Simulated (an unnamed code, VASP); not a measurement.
**CaH2O2 (Portlandite) in two plane-wave programs**

Wanted: the spread between two codes on one cell, functional and k mesh. The cell is taken from a series of runs on this material, whose earlier steps may have relaxed, scaled, displaced or heated it; both programs get it as it stands.

Main program and level: unnamed code; plane waves, with VASP 6.6.1 beside it; HSE06.

### 1. Set-up

It takes space group P-3m1 (No. 164, trigonal). The conventional cell has a = 3.589 Å, b = 3.589 Å, c = 4.911 Å, α = 90.00°, β = 90.00°, γ = 120.00°. Nearest to Ca lie 6 O at 2.36 Å. H has 1 O at 0.97 Å nearest. Nearest to O lie 1 H at 0.97 Å and 3 Ca at 2.36 Å. Farther neighbours and most contacts between anions are not listed.

Structure file:

```
Ca H O
1.0
     3.58900    0.00000    0.00000
    -1.79450    3.10817    0.00000
     0.00000    0.00000    4.91100
Ca H O
1 2 2
Direct
  0.00000 0.00000 0.00000
  0.33333 0.66667 0.56975
  0.66667 0.33333 0.43025
  0.33333 0.66667 0.76826
  0.66667 0.33333 0.23174
```

### 2. VASP: single point, HSE06

A single point takes one fixed geometry, so differences don't come from the geometry; what else differs is listed under the comparison.

Lines of VASP's logs that name or quote its potential files are left out.

The run reads the wave functions of an earlier VASP run, which isn't shown here.

INCAR reads:

```
SYSTEM = CaH2O2
PREC = Accurate
ENCUT = 520
EDIFF = 1E-06
NELM = 100
ISMEAR = 0
SIGMA = 0.01
LREAL = .FALSE.
ALGO = Normal
LHFCALC = .TRUE.
AEXX = 0.25
GGA = PE
HFSCREEN = 0.208
LASPH = .TRUE.
NBANDS = 18
PRECFOCK = Fast
LORBIT = 11
LWAVE = .FALSE.
LCHARG = .FALSE.
KPAR = 8
ISIF = 2
```

POSCAR reads:

```
CaH2O2
1.0
    3.5890000000      0.0000000000      0.0000000000
   -1.7945000000      3.1081651742      0.0000000000
    0.0000000000      0.0000000000      4.9110000000
Ca H O
1 2 2
Direct
    0.0000000000      0.0000000000      0.0000000000
    0.3333333333      0.6666666667      0.5697504016
    0.6666666667      0.3333333333      0.4302495984
    0.3333333333      0.6666666667      0.7682643583
    0.6666666667      0.3333333333      0.2317356417
```

KPOINTS reads:

```
Automatic mesh
0
Gamma
6 6 4
0 0 0
```

Potentials, in the order of the species: Ca_sv, H and O (PBE family, release 64).

On the command line:

```bash
$ mpirun -np 8 vasp_std
```

Numbers of over 12 decimals in the logs are rounded to 6 here.

The program printed:

```text
[banner, memory and clock lines left out]
running    8 mpi-ranks, on    1 nodes
 distrk:  each k-point on    1 cores,    8 groups
 distr:  one band on    1 cores,    1 groups

 POSCAR found type information on POSCAR CaH O
 POSCAR found :  3 types and       5 ions
|                                                                             |
|           W    W    AA    RRRRR   N    N  II  N    N   GGGG   !!!           |
|           W    W   A  A   R    R  NN   N  II  NN   N  G    G  !!!           |
|           W    W  A    A  R    R  N N  N  II  N N  N  G       !!!           |
|           W WW W  AAAAAA  RRRRR   N  N N  II  N  N N  G  GGG   !            |
|           WW  WW  A    A  R   R   N   NN  II  N   NN  G    G                |
|           W    W  A    A  R    R  N    N  II  N    N   GGGG   !!!           |
|                                                                             |
|     For optimal performance we recommend to set                             |
|       NCORE = 2 up to number-of-cores-per-socket                            |
|     NCORE specifies how many cores store one orbital (NPAR=cpu/NCORE).      |
|     This setting can greatly improve the performance of VASP for DFT.       |
|     The default, NCORE=1 might be grossly inefficient on modern             |
|     multi-core architectures or massively parallel machines. Do your        |
|     Unfortunately you need to use the default for GW and RPA                |
|     calculations (for HF NCORE is supported but not extensively tested      |
|     yet).                                                                   |
|                                                                             |

 LDA part: xc-table for (Slater+PW92), standard interpolation
 found WAVECAR, reading the header
 POSCAR, INCAR and KPOINTS ok, starting setup
 FFT: planning ... GRIDC
 FFT: planning ... GRID_SOFT
 FFT: planning ... GRID
 reading WAVECAR
 the WAVECAR file was read successfully
 initial charge from wavefunction
 entering main loop
       N       E                     dE             d eps       ncg     rms          rms(c)
DAV:   1    -0.334253386032E+02   -0.33425E+02   -0.68406E-01  1008   0.812E+00    0.535E-01
DAV:   2    -0.334262330730E+02   -0.89447E-03   -0.36551E-02  1030   0.205E+00    0.335E-01
DAV:   3    -0.334242917204E+02    0.19414E-02   -0.83622E-03  1098   0.847E-01    0.239E-01
DAV:   4    -0.334238702888E+02    0.42143E-03   -0.93011E-04  1178   0.294E-01    0.150E-01
DAV:   5    -0.334236476049E+02    0.22268E-03   -0.22181E-04  1116   0.141E-01    0.793E-02
DAV:   6    -0.334235885326E+02    0.59072E-04   -0.49382E-05  1160   0.735E-02    0.433E-02
DAV:   7    -0.334235695183E+02    0.19014E-04   -0.12383E-05  1218   0.392E-02    0.258E-02
DAV:   8    -0.334235647169E+02    0.48014E-05   -0.56463E-06  1140   0.232E-02    0.158E-02
DAV:   9    -0.334235639314E+02    0.78543E-06   -0.15765E-06   900   0.130E-02
   1 F= -.33423564E+02 E0= -.33423564E+02  d E =-.247625E-42
```

Parts of OUTCAR (step 2):

```text
ion  position               nearest neighbor table
   1  0.000  0.000  0.000-   4 2.36   5 2.36   5 2.36   4 2.36   5 2.36   4 2.36
   2  0.333  0.667  0.570-   4 0.97
   3  0.667  0.333  0.430-   5 0.97
   4  0.333  0.667  0.768-   2 0.97   1 2.36   1 2.36   1 2.36
   5  0.667  0.333  0.232-   3 0.97   1 2.36   1 2.36   1 2.36

  LATTYP: Found a hexagonal cell.
 ALAT       =     3.5890000000
 C/A-ratio  =     1.3683477292

 Subroutine GETGRP returns: Found 12 space group operations
 (whereof 12 operations were pure point group operations)

The static configuration has the point symmetry D_3d.

 Found     24 irreducible k-points:

   k-points           NKPTS =     24   k-points in BZ     NKDIM =    144   number of bands    NBANDS=     18

   dimension x,y,z NGX =    28 NGY =   28 NGZ =   40
   dimension x,y,z NGXF=    56 NGYF=   56 NGZF=   80

   ENCUT  =  520.0 eV  38.22 Ry    6.18 a.u.   6.67  6.67  9.13*2*pi/ulx,y,z

   NELECT =      24.0000    total number of electrons

 k-points in reciprocal lattice and weights: Automatic mesh
   0.00000000  0.00000000  0.00000000       0.007
   0.16666667  0.00000000  0.00000000       0.042
   0.33333333  0.00000000  0.00000000       0.042
   0.50000000  0.00000000  0.00000000       0.021
   0.16666667  0.16666667  0.00000000       0.042
   0.33333333  0.16666667  0.00000000       0.083
   0.33333333  0.33333333  0.00000000       0.014
   0.00000000  0.00000000  0.25000000       0.014
   0.16666667  0.00000000  0.25000000       0.042
[...]
0.33333333  0.16666667  0.50000000       0.083
   0.33333333  0.33333333  0.50000000       0.014

  exchange ACFDT corr.  =         0.00000000  see jH, gK, PRB 81, 115126

 average (electrostatic) potential at core
       1 -41.2633       2 -33.8916       3 -33.8916       4 -67.0795       5 -67.0795

 E-fermi :  -1.4939

 k-point     1 :       0.0000    0.0000    0.0000
  band No.  band energies     occupation
    ...
      8      -5.0383      2.00000
      9      -2.7699      2.00000
     10      -2.7699      2.00000
     11      -1.5881      2.00000
     12      -1.5881      2.00000
     13       4.3044      0.00000
     14       8.2247      0.00000
     15       8.5633      0.00000
     16       8.6994      0.00000
     17       8.6994      0.00000
    ...

 k-point     2 :       0.1667    0.0000    0.0000
  band No.  band energies     occupation
    ...
      8      -5.2252      2.00000
      9      -2.7236      2.00000
     10      -2.6942      2.00000
     11      -2.1569      2.00000
     12      -1.7144      2.00000
     13       5.0611      0.00000
     14       7.5588      0.00000
     15       8.1436      0.00000
     16       8.9872      0.00000
     17       9.9434      0.00000
    ...

 k-point     3 :       0.3333    0.0000    0.0000
  band No.  band energies     occupation
    ...
      8      -5.6122      2.00000
      9      -3.1933      2.00000
     10      -2.5201      2.00000
     11      -2.5117      2.00000
     12      -1.9920      2.00000
     13       6.3633      0.00000
     14       7.0034      0.00000
     15       8.1270      0.00000
     16       9.6366      0.00000
     17      10.7129      0.00000
    ...

  Total        0.2643937      0.2643937     -1.0197845     -0.0000000      0.0000000      0.0000000
  in kB        7.7323983      7.7323983    -29.8243868     -0.0000000      0.0000000      0.0000000
  external PRESSURE =      -4.7865301 kB  Pullay stress =       0.0000000 kB

  energy-cutoff  :      520.00
  volume of cell :       54.78
      direct lattice vectors                 reciprocal lattice vectors
     3.589000000  0.000000000  0.000000000     0.278629145  0.160866612  0.000000000
    -1.794500000  3.108165174  0.000000000     0.000000000  0.321733223  0.000000000
     0.000000000  0.000000000  4.911000000     0.000000000  0.000000000  0.203624516

 POSITION                                       TOTAL-FORCE (eV/Angst)
 -----------------------------------------------------------------------------------
      0.00000      0.00000      0.00000        -0.000000      0.000000      0.000000
     -0.00000      2.07211      2.79804        -0.000000      0.000000      0.641272
      1.79450      1.03606      2.11296         0.000000      0.000000     -0.641272
     -0.00000      2.07211      3.77295        -0.000000      0.000000     -0.705104
      1.79450      1.03606      1.13805         0.000000      0.000000      0.705104
 -----------------------------------------------------------------------------------
    total drift:                                0.000000      0.000000      0.000000

  FREE ENERGIE OF THE ION-ELECTRON SYSTEM (eV)
  ---------------------------------------------------
  free  energy   TOTEN  =       -33.4235639314 eV

  energy  without entropy=      -33.4235639314  energy(sigma->0) =      -33.42356393

 total charge
# of ion       s       p       d       tot
------------------------------------------
    1        2.030   5.884   0.217   8.131
    2        0.620   0.126   0.000   0.745
    3        0.620   0.126   0.000   0.745
    4        1.558   3.597   0.000   5.156
    5        1.558   3.597   0.000   5.156
--------------------------------------------------
tot          6.385  13.330   0.217  19.933

[... 3 further parts left out ...]
```

The run ends at a pressure of -0.48 GPa, with forces up to 0.71 eV/Å.

[end of part 1 of 2]

[Lines on the potential files, build, host, timing and source positions are cut from VASP's logs without a mark.]

[Logs are printed without paths, hosts, clocks, repeated set-up lines and the standing remarks that a program may print on its own settings, such as how far it seeks lower states.]

[Hosts, paths, dates, database ids (printed as entryN), source tags and the programs' standing remarks are cut or masked in the printed files.]

[VASP runs that did not converge can be left out without a line of their own.]
